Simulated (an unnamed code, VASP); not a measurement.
# Al2O3 (Corundum): VASP beside the unnamed code

Wanted: the spread between two codes on one cell, functional and k mesh. The cell is taken from a series of runs on this material, whose earlier steps may have relaxed, scaled, displaced or heated it; both programs get it as it stands.

Main program and level: unnamed code; plane waves, with VASP 6.6.1 beside it; r2SCAN, r2SCAN with rVV10 and r2SCAN with D4.

## (1) Starting point

The structure is trigonal, space group R-3c (No. 167). The conventional cell has a = 4.823 Å, b = 4.823 Å, c = 13.167 Å, α = 90.00°, β = 90.00°, γ = 120.00°. Nearest to Al lie 6 O at 1.88 to 2.00 Å. O has 4 Al at 1.88 to 2.00 Å nearest. Farther neighbours and most contacts between anions are not listed.

## (2) the unnamed code: single point, r2SCAN

The unnamed code runs on its default PAW (the set named soft_2) files.

A single point takes one fixed geometry, so differences don't come from the geometry; what else differs is listed under the comparison.

The input, input.yaml:

```yaml
crystal:
  lattice:
    - [2.4115726709, 1.3923221307, 4.3888714495]
    - [-2.4115726709, 1.3923221307, 4.3888714495]
    - [0.0, -2.7846442615, 4.3888714495]
  atoms:
    - { symbol: Al, position: [0.3520398352, 0.3520398352, 0.3520398352] }
    - { symbol: Al, position: [0.1479601648, 0.1479601648, 0.1479601648] }
    - { symbol: Al, position: [0.6479601648, 0.6479601648, 0.6479601648] }
    - { symbol: Al, position: [0.8520398352, 0.8520398352, 0.8520398352] }
    - { symbol: O, position: [0.5559083774, 0.9440916226, 0.25] }
    - { symbol: O, position: [0.25, 0.5559083774, 0.9440916226] }
    - { symbol: O, position: [0.9440916226, 0.25, 0.5559083774] }
    - { symbol: O, position: [0.4440916226, 0.0559083774, 0.75] }
    - { symbol: O, position: [0.75, 0.4440916226, 0.0559083774] }
    - { symbol: O, position: [0.0559083774, 0.75, 0.4440916226] }
kpoints:
  mp_grid: { grid: [6, 6, 6] }
hamiltonian:
  xc: r2scan
scf:
  occupations: { method: fixed }
  n_extra_bands: 7
  lower_state_search: "off"
  convergence: { dr2_threshold: 1.0e-09 }
output:
  eigenvalues: true
basis:
  ecutwfc: 650
```

On the command line:

```bash
> dft run input.yaml --threads 20 --pin off --max-ram 73728MiB --backend cpu --events-out ev --progress --plain --runs-dir out
```

Numbers of over 12 decimals in the logs are rounded to 6 here.

What it wrote:

```text
scf.n_extra_bands = 7 over 24 filled bands (N_el = 48.0): the run solves 31 bands
Engine: dft, aarch64-unknown-linux-gnu
Pseudopotentials: kind: paw
Pseudopotential: Al, paw, valence charge 3, recommended cutoff 500 eV (meta_gga), Al.paw
Pseudopotential: O, paw, valence charge 6, recommended cutoff 500 eV (meta_gga), O.paw
Functional definition: r2SCAN
  parameter k0 = 0.174
  parameter k1 = 0.065
  parameter a1 = 4.9479
  exchange = r2scan_x(k0 = k0, k1 = k1, a1 = a1)
  correlation = r2scan_c
Crystal: 10 atoms, lattice volume = 88.419 Å³
Basis set: ecut = 650 eV, 3295 PW (Γ), exchange–correlation on 180×180×180 points (64 copies of the dense FFT grid, shifted against one another)
Bands: 31, of which v1, the nominal top of the filled ones, is band 24 counted from 1 (23 counted from 0)
Symmetry: 12 space group operations
Space group: R-3c (ITA 167), of the structure as read, at distance tolerance 4.5e-5 Å
k-points: 32 of 216
Non-local potential: Al, projectors of the file, l = 0: 2, l = 1: 2, l = 2: 1
Non-local potential: O, projectors of the file, l = 0: 2, l = 1: 2, l = 2: 1
PAW form: soft (Blöchl's): semilocal exchange-correlation on the pseudo side does not see the compensation charge
PAW frozen core: Al, regenerated for the run's functional (the file was generated under x = pbe(κ = 0.804, μ = 0.219515), c = pbe(β = 0.066725))
PAW frozen core: O, regenerated for the run's functional (the file was generated under x = pbe(κ = 0.804, μ = 0.219515), c = pbe(β = 0.066725))
PAW one-centre angular grid: Al, 302 points (default); XC on 160 Gauss nodes
PAW one-centre angular grid: O, 302 points (default); XC on 160 Gauss nodes
Initial density: superposition of atomic densities (neutral atoms: chi_scale 0, normalization atom), corrected by the library's trained network
Initial wavefunctions: pseudopotential atomic-orbital guess
Functional: x = r2scan, c = r2scan; τ floored in thin density (d = 2e-4 eV/Å³)
SCF iter   1: F=-5590.510808 eV  HF=-5590.050826 eV  |F-HF|=4.60e-1  |Δ(HF+E_count)|=         —  Δρ=8.47e-3  dr2=5.81e-2  dr2_τ=5.61e-1  ethr=1.77e-3  ⟨swp⟩=5.8  Hψ=4493  notcnv=0  defer=141
preconditioner: auto → Resta (q_TF=auto, 2.464 Å⁻¹)  ε∞=3.4  [insulator: Δε(μ)=6.558 eV  Ē_g=17.746 eV  n_scr=20 (ndim 8)  ℏωp=27.4 eV  f_vac=0.000  ε∞_Penn≈3.4]
SCF iter   2: F=-5590.537107 eV  HF=-5590.545338 eV  |F-HF|=8.23e-3  |Δ(HF+E_count)|=   4.95e-1  Δρ=5.96e-3  dr2=2.34e-2  dr2_τ=9.76e-4  ethr=1.21e-4  ⟨swp⟩=3.1  Hψ=2309  notcnv=0  defer=160
SCF iter   3: F=-5590.540457 eV  HF=-5590.541897 eV  |F-HF|=1.44e-3  |Δ(HF+E_count)|=   3.44e-3  Δρ=1.90e-3  dr2=2.44e-3  dr2_τ=1.88e-4  ethr=4.87e-5  ⟨swp⟩=2.7  Hψ=1724  notcnv=0  defer=160
SCF iter   4: F=-5590.541365 eV  HF=-5590.541606 eV  |F-HF|=2.42e-4  |Δ(HF+E_count)|=   2.91e-4  Δρ=6.64e-4  dr2=4.11e-4  dr2_τ=3.34e-5  ethr=5.08e-6  ⟨swp⟩=2.0  Hψ=1864  notcnv=0  defer=160
SCF iter   5: F=-5590.541502 eV  HF=-5590.541537 eV  |F-HF|=3.46e-5  |Δ(HF+E_count)|=   6.92e-5  Δρ=2.61e-4  dr2=6.40e-5  dr2_τ=1.12e-6  ethr=8.56e-7  ⟨swp⟩=2.0  Hψ=1786  notcnv=0  defer=160
SCF iter   6: F=-5590.541526 eV  HF=-5590.541528 eV  |F-HF|=2.43e-6  |Δ(HF+E_count)|=   8.88e-6  Δρ=6.86e-5  dr2=4.35e-6  dr2_τ=7.54e-8  ethr=1.33e-7  ⟨swp⟩=2.3  Hψ=1757  notcnv=0  defer=110
SCF iter   7: F=-5590.541543 eV  HF=-5590.541543 eV  |F-HF|=2.49e-8  |Δ(HF+E_count)|=   1.46e-5  Δρ=6.89e-6  dr2=4.52e-8  dr2_τ=9.74e-10  ethr=9.07e-9  ⟨swp⟩=2.0  Hψ=1557  notcnv=0  defer=93
SCF iter   8: F=-5590.541543 eV  HF=-5590.541543 eV  |F-HF|=4.63e-10  |Δ(HF+E_count)|=   1.02e-8  Δρ=1.04e-6  dr2=8.95e-10  dr2_τ=5.20e-11  ethr=2.08e-12  ⟨swp⟩=12.6  Hψ=5931  notcnv=0
SCF 1 converged in 8 iterations: F = -5590.541543 eV  dr2 = 8.95e-10
  greatest PAW one-centre occupation: 0.864 electrons in one spin orbital (limit 2), on the O atom at site 9 (counted from 0), in its partial waves of l = 0
SCF converged after 8 iterations
Free energy (F): -5590.541543 eV
Harris-Foulkes:  -5590.541543 eV  (|F-HF|=4.63e-10)
Internal energy: -5590.541543 eV  (E = F + TS)
E sigma→0 (E₀):  -5590.541543 eV
Fermi energy:    6.838852 eV
--- Per-component energies (eV) ---
  E_band       = 16.252773
  E_kinetic    = 1185.054493
  E_local      = -2025.639162  (includes V_loc(G=0)·N_el)
  E_nonlocal   = 316.228002
  E_hartree    = 754.235586
  E_xc         = -599.260637
  E_vxc        = -776.275926  (∫ρ·V_xc dr)
  E_paw        = -2854.938276  (= ΣΔE_a)
  E_vpaw       = -238.876409  (= ΣTr[D̂ρ^β])
  E_aug_tail   = 0.002740  (compensation charges beyond the density's cutoff)
  E_vtau       = 47.286423  (kinetic-family band-sum trace: ∫τ·v_τ [+ j·A + Jᵃ·Aᵃ] dr)
  E_ewald      = -2365.792210
  E_core_change = -0.432078  (= ΣΔE_core)
  E_smearing   = -0.000000  (= −TS)
  E_closure    = 0.000000  (closes the sum)
  Σ components = -5590.541543   (vs F -5590.541543, Δ=0.00e0)
--- Band table (eV; the first three rows and the last of 32) ---
  k-point 0: bands = [... 20 lower, 6.3652, 6.8040, 6.8040, 6.8389, 13.4658, 16.6468, 18.2704, 19.0976, ... 3 higher]
  k-point 1: bands = [... 20 lower, 6.1813, 6.5101, 6.7670, 6.7923, 14.0992, 17.1475, 17.8304, 18.6777, ... 3 higher]
  k-point 2: bands = [... 20 lower, 6.0201, 6.3136, 6.6266, 6.6647, 15.4450, 17.3102, 17.6456, 17.9445, ... 3 higher]
  k-point 31: bands = [... 20 lower, 6.4797, 6.4797, 6.4797, 6.4797, 16.0202, 16.0202, 18.6835, 18.6835, ... 3 higher]
```

Run time: 3.5 s. Hardware: 20 threads of Arm Neoverse V2, shared host; peak memory 1.4 GiB.

## (3) VASP: single point, r2SCAN

The same cell, functional and mesh now go to VASP, with its own data sets.

Lines of VASP's logs that name or quote its potential files are left out.

The input, INCAR:

```
SYSTEM = Al2O3
PREC = Accurate
ENCUT = 580
EDIFF = 1E-06
NELM = 120
ISMEAR = 0
SIGMA = 0.01
LREAL = .FALSE.
ALGO = Normal
METAGGA = R2SCAN
LASPH = .TRUE.
NBANDS = 34
LORBIT = 11
LWAVE = .FALSE.
LCHARG = .FALSE.
ISIF = 2
GGA_COMPAT = .FALSE.
EFERMI = MIDGAP
LMIXTAU = .TRUE.
KPAR = 2
```

The input, POSCAR:

```
Al2O3
1.0
    2.4115726709      1.3923221307      4.3888714495
   -2.4115726709      1.3923221307      4.3888714495
    0.0000000000     -2.7846442615      4.3888714495
Al O
4 6
Direct
    0.3520398352      0.3520398352      0.3520398352
    0.1479601648      0.1479601648      0.1479601648
    0.6479601648      0.6479601648      0.6479601648
    0.8520398352      0.8520398352      0.8520398352
    0.5559083774      0.9440916226      0.2500000000
    0.2500000000      0.5559083774      0.9440916226
    0.9440916226      0.2500000000      0.5559083774
    0.4440916226      0.0559083774      0.7500000000
    0.7500000000      0.4440916226      0.0559083774
    0.0559083774      0.7500000000      0.4440916226
```

The input, KPOINTS:

```
Automatic mesh
0
Gamma
6 6 6
0 0 0
```

PAW data sets: Al and O (PBE family, release 64).

On the command line:

```bash
> mpirun -np 2 vasp_std
```

What it wrote:

```text
[banner, memory and clock lines left out]
running    2 mpi-ranks, on    1 nodes
 distrk:  each k-point on    1 cores,    2 groups
 distr:  one band on    1 cores,    1 groups

 POSCAR found type information on POSCAR AlO
 POSCAR found :  2 types and      10 ions
|                                                                             |
|               ----> ADVICE to this user running VASP <----                  |
|                                                                             |
|     You enforced a specific xc type in the INCAR file but a different       |
|     [... a line on the potential file left out ...]
|     I HOPE YOU KNOW WHAT YOU ARE DOING!                                     |
|                                                                             |

 LDA part: xc-table for (None), standard interpolation
 POSCAR, INCAR and KPOINTS ok, starting setup
 FFT: planning ... GRIDC
 FFT: planning ... GRID_SOFT
 FFT: planning ... GRID
 WAVECAR not read
 entering main loop
       N       E                     dE             d eps       ncg     rms          rms(c)
DAV:   1     0.218453225448E+03    0.21845E+03   -0.27738E+04  2176   0.151E+03
DAV:   2    -0.103311015511E+03   -0.32176E+03   -0.31135E+03  2780   0.310E+02
DAV:   3    -0.117625539277E+03   -0.14315E+02   -0.14262E+02  2790   0.668E+01
DAV:   4    -0.117741772208E+03   -0.11623E+00   -0.11617E+00  2712   0.689E+00
DAV:   5    -0.117743259201E+03   -0.14870E-02   -0.14868E-02  2736   0.782E-01    0.173E+01
DAV:   6    -0.982641969697E+02    0.19479E+02   -0.19049E+01  2648   0.216E+01    0.709E+00
DAV:   7    -0.949696325112E+02    0.32946E+01   -0.20021E+00  2476   0.104E+01    0.376E+00
DAV:   8    -0.103306507796E+03   -0.83369E+01   -0.20263E+00  2308   0.879E+00    0.197E+00
DAV:   9    -0.953372469541E+02    0.79693E+01   -0.15271E+00  2222   0.751E+00    0.641E-01
DAV:  10    -0.959199410838E+02   -0.58269E+00   -0.13957E-01  2332   0.288E+00    0.575E-01
DAV:  11    -0.959368715591E+02   -0.16930E-01   -0.16636E-03  2782   0.247E-01    0.530E-01
DAV:  12    -0.960624812706E+02   -0.12561E+00   -0.11538E-02  2280   0.908E-01    0.285E-01
DAV:  13    -0.961740616846E+02   -0.11158E+00   -0.39827E-02  2244   0.169E+00    0.828E-02
DAV:  14    -0.961741644953E+02   -0.10281E-03   -0.10631E-03  2804   0.197E-01    0.665E-02
[...]
DAV:  24    -0.961745903386E+02    0.97009E-04   -0.39491E-05  2666   0.367E-02    0.220E-01
DAV:  25    -0.961744606751E+02    0.12966E-03   -0.20814E-05  2228   0.319E-02    0.203E-01
DAV:  26    -0.961743902832E+02    0.70392E-04   -0.24145E-04  2598   0.102E-01    0.141E-01
DAV:  27    -0.961742532098E+02    0.13707E-03   -0.19839E-04  2674   0.826E-02    0.772E-02
DAV:  28    -0.961742410850E+02    0.12125E-04   -0.16424E-04  2354   0.848E-02    0.299E-02
DAV:  29    -0.961742379089E+02    0.31761E-05   -0.27575E-05  2782   0.321E-02    0.714E-03
DAV:  30    -0.961742462350E+02   -0.83261E-05   -0.23217E-06  1666   0.132E-02    0.210E-03
DAV:  31    -0.961742464375E+02   -0.20250E-06   -0.53362E-07  1228   0.482E-03
   1 F= -.96174246E+02 E0= -.96174246E+02  d E =0.000000E+00
```

Parts of OUTCAR (step 3):

```text
ion  position               nearest neighbor table
   1  0.352  0.352  0.352-  10 1.88   9 1.88   8 1.88   5 2.00   7 2.00   6 2.00   2 2.69   3 2.83
                             3 2.83   3 2.83   2 3.26   2 3.26   2 3.26
   2  0.148  0.148  0.148-   9 1.88  10 1.88   8 1.88   5 2.00   6 2.00   7 2.00   1 2.69   4 2.83
                             4 2.83   4 2.83   1 3.26   1 3.26   1 3.26
   3  0.648  0.648  0.648-   7 1.88   6 1.88   5 1.88   8 2.00  10 2.00   9 2.00   4 2.69   1 2.83
                             1 2.83   1 2.83   4 3.26   4 3.26   4 3.26
   4  0.852  0.852  0.852-   6 1.88   7 1.88   5 1.88   8 2.00   9 2.00  10 2.00   3 2.69   2 2.83
                             2 2.83   2 2.83   3 3.26   3 3.26   3 3.26
   5  0.556  0.944  0.250-   3 1.88   4 1.88   1 2.00   2 2.00
   6  0.250  0.556  0.944-   4 1.88   3 1.88   2 2.00   1 2.00
   7  0.944  0.250  0.556-   3 1.88   4 1.88   1 2.00   2 2.00
   8  0.444  0.056  0.750-   1 1.88   2 1.88   3 2.00   4 2.00
   9  0.750  0.444  0.056-   2 1.88   1 1.88   4 2.00   3 2.00
  10  0.056  0.750  0.444-   1 1.88   2 1.88   3 2.00   4 2.00

  LATTYP: Found a trigonal (rhomboedric) cell.
 ALAT       =     5.1977337622
 COS(alpha) =     0.5694707703

 Subroutine GETGRP returns: Found 12 space group operations
 (whereof  6 operations were pure point group operations)

The static configuration has the point symmetry S_6 .
 The point group associated with its full space group is D_3d.

 Found     32 irreducible k-points:

   k-points           NKPTS =     32   k-points in BZ     NKDIM =     32   number of bands    NBANDS=     34

   dimension x,y,z NGX =    42 NGY =   42 NGZ =   42
   dimension x,y,z NGXF=    84 NGYF=   84 NGZF=   84

   ENCUT  =  580.0 eV  42.63 Ry    6.53 a.u.  10.21 10.21 10.21*2*pi/ulx,y,z

   NELECT =      48.0000    total number of electrons

 k-points in reciprocal lattice and weights: Automatic mesh
   0.00000000  0.00000000  0.00000000       0.005
   0.16666667  0.00000000  0.00000000       0.028
   0.33333333  0.00000000  0.00000000       0.028
   0.50000000  0.00000000  0.00000000       0.014
   0.16666667  0.16666667  0.00000000       0.028
   0.33333333  0.16666667  0.00000000       0.056
   0.50000000  0.16666667  0.00000000       0.056
  -0.33333333  0.16666667  0.00000000       0.056
  -0.16666667  0.16666667  0.00000000       0.028
[...]
-0.33333333  0.50000000  0.33333333       0.028
   0.50000000  0.50000000  0.50000000       0.005

 average (electrostatic) potential at core
       1 -75.0675       2 -75.0675       3 -75.0675       4 -75.0675       5 -71.1937
       6 -71.1937       7 -71.1937       8 -71.1937       9 -71.1937      10 -71.1937

 E-fermi :   8.6156

 k-point     1 :       0.0000    0.0000    0.0000
  band No.  band energies     occupation
    ...
     20       4.8195      2.00000
     21       4.8195      2.00000
     22       5.2586      2.00000
     23       5.2586      2.00000
     24       5.2939      2.00000
     25      11.9372      0.00000
     26      15.0865      0.00000
     27      16.7173      0.00000
     28      17.5255      0.00000
     29      17.5255      0.00000
    ...

 k-point     2 :       0.1667    0.0000    0.0000
  band No.  band energies     occupation
    ...
     20       4.4538      2.00000
     21       4.6359      2.00000
     22       4.9646      2.00000
     23       5.2211      2.00000
     24       5.2467      2.00000
     25      12.5699      0.00000
     26      15.5891      0.00000
     27      16.2731      0.00000
     28      17.1265      0.00000
     29      17.2212      0.00000
    ...

 k-point     3 :       0.3333    0.0000    0.0000
  band No.  band energies     occupation
    ...
     20       3.9565      2.00000
     21       4.4728      2.00000
     22       4.7682      2.00000
     23       5.0806      2.00000
     24       5.1184      2.00000
     25      13.9134      0.00000
     26      15.7517      0.00000
     27      16.0901      0.00000
     28      16.3994      0.00000
     29      16.8905      0.00000
    ...

  Total       -5.7430532     -5.7430532     -5.4455626      0.0000000      0.0000000      0.0000000
  in kB     -104.0660880   -104.0660880    -98.6754574      0.0000000      0.0000000      0.0000000
  external PRESSURE =    -102.2692111 kB  Pullay stress =       0.0000000 kB

  energy-cutoff  :      580.00
  volume of cell :       88.42
      direct lattice vectors                 reciprocal lattice vectors
     2.411572671  1.392322131  4.388871449     0.207333582  0.119704099  0.075949669
    -2.411572671  1.392322131  4.388871449    -0.207333582  0.119704099  0.075949669
     0.000000000 -2.784644261  4.388871449     0.000000000 -0.239408199  0.075949669

 POSITION                                       TOTAL-FORCE (eV/Angst)
 -----------------------------------------------------------------------------------
      0.00000     -0.00000      4.63517        -0.000000      0.000000     -0.018007
      0.00000     -0.00000      1.94813        -0.000000     -0.000000      0.018007
      0.00000     -0.00000      8.53144        -0.000000     -0.000000      0.018007
      0.00000     -0.00000     11.21848        -0.000000      0.000000     -0.018007
     -0.93613      1.39232      7.68053        -0.013523      0.000000     -0.000000
     -0.73772     -1.50688      7.68053         0.006762     -0.011712     -0.000000
      1.67385      0.11455      7.68053         0.006762      0.011712     -0.000000
      0.93613     -1.39232      5.48609         0.013523      0.000000     -0.000000
      0.73772      1.50688      5.48609        -0.006762      0.011712     -0.000000
     -1.67385     -0.11455      5.48609        -0.006762     -0.011712     -0.000000
 -----------------------------------------------------------------------------------
    total drift:                                0.000000     -0.000000      0.000000

  FREE ENERGIE OF THE ION-ELECTRON SYSTEM (eV)
  ---------------------------------------------------
  free  energy   TOTEN  =       -96.1742464375 eV

  energy  without entropy=      -96.1742464375  energy(sigma->0) =      -96.17424644

 total charge
# of ion       s       p       d       tot
------------------------------------------
    1        0.296   0.380   0.000   0.676
    2        0.296   0.380   0.000   0.676
    3        0.296   0.380   0.000   0.676
    4        0.296   0.380   0.000   0.676
    5        1.547   3.649   0.000   5.196
    6        1.547   3.649   0.000   5.196
    7        1.547   3.649   0.000   5.196
    8        1.547   3.649   0.000   5.196
    9        1.547   3.649   0.000   5.196
   10        1.547   3.649   0.000   5.196
--------------------------------------------------
tot         10.468  23.414   0.000  33.883

[... 3 further parts left out ...]
```

The gap is read on the k-mesh alone, so it is an upper bound where the band edges lie off the mesh. The PAW data sets were made with PBE, which is usual practice but a small mismatch for other functionals.

## (4) Differences

Known differences besides the potentials themselves: VASP keeps PBE cores, the unnamed code makes them for the functional; fixed occupations in the unnamed code, narrow Gaussian smearing in VASP; the cutoff is 650 eV in the unnamed code and 580 eV in VASP. Total energies have different zeros and are not compared.

Compared:

```tsv
quantity	unnamed code	VASP	difference
gap on the k mesh (eV)	6.627	6.643	-0.016
```

A gap on the mesh is an upper bound, since the band edges may lie between its points.

[end of part 1 of 2]

[Lines on the potential files, build, host, timing and source positions are cut from VASP's logs without a mark.]

[Logs are printed without paths, hosts, clocks, repeated set-up lines and the standing remarks that a program may print on its own settings, such as how far it seeks lower states.]

[Hosts, paths, dates, database ids (printed as entryN), source tags and the programs' standing remarks are cut or masked in the printed files.]

[VASP runs that did not converge can be left out without a line of their own.]
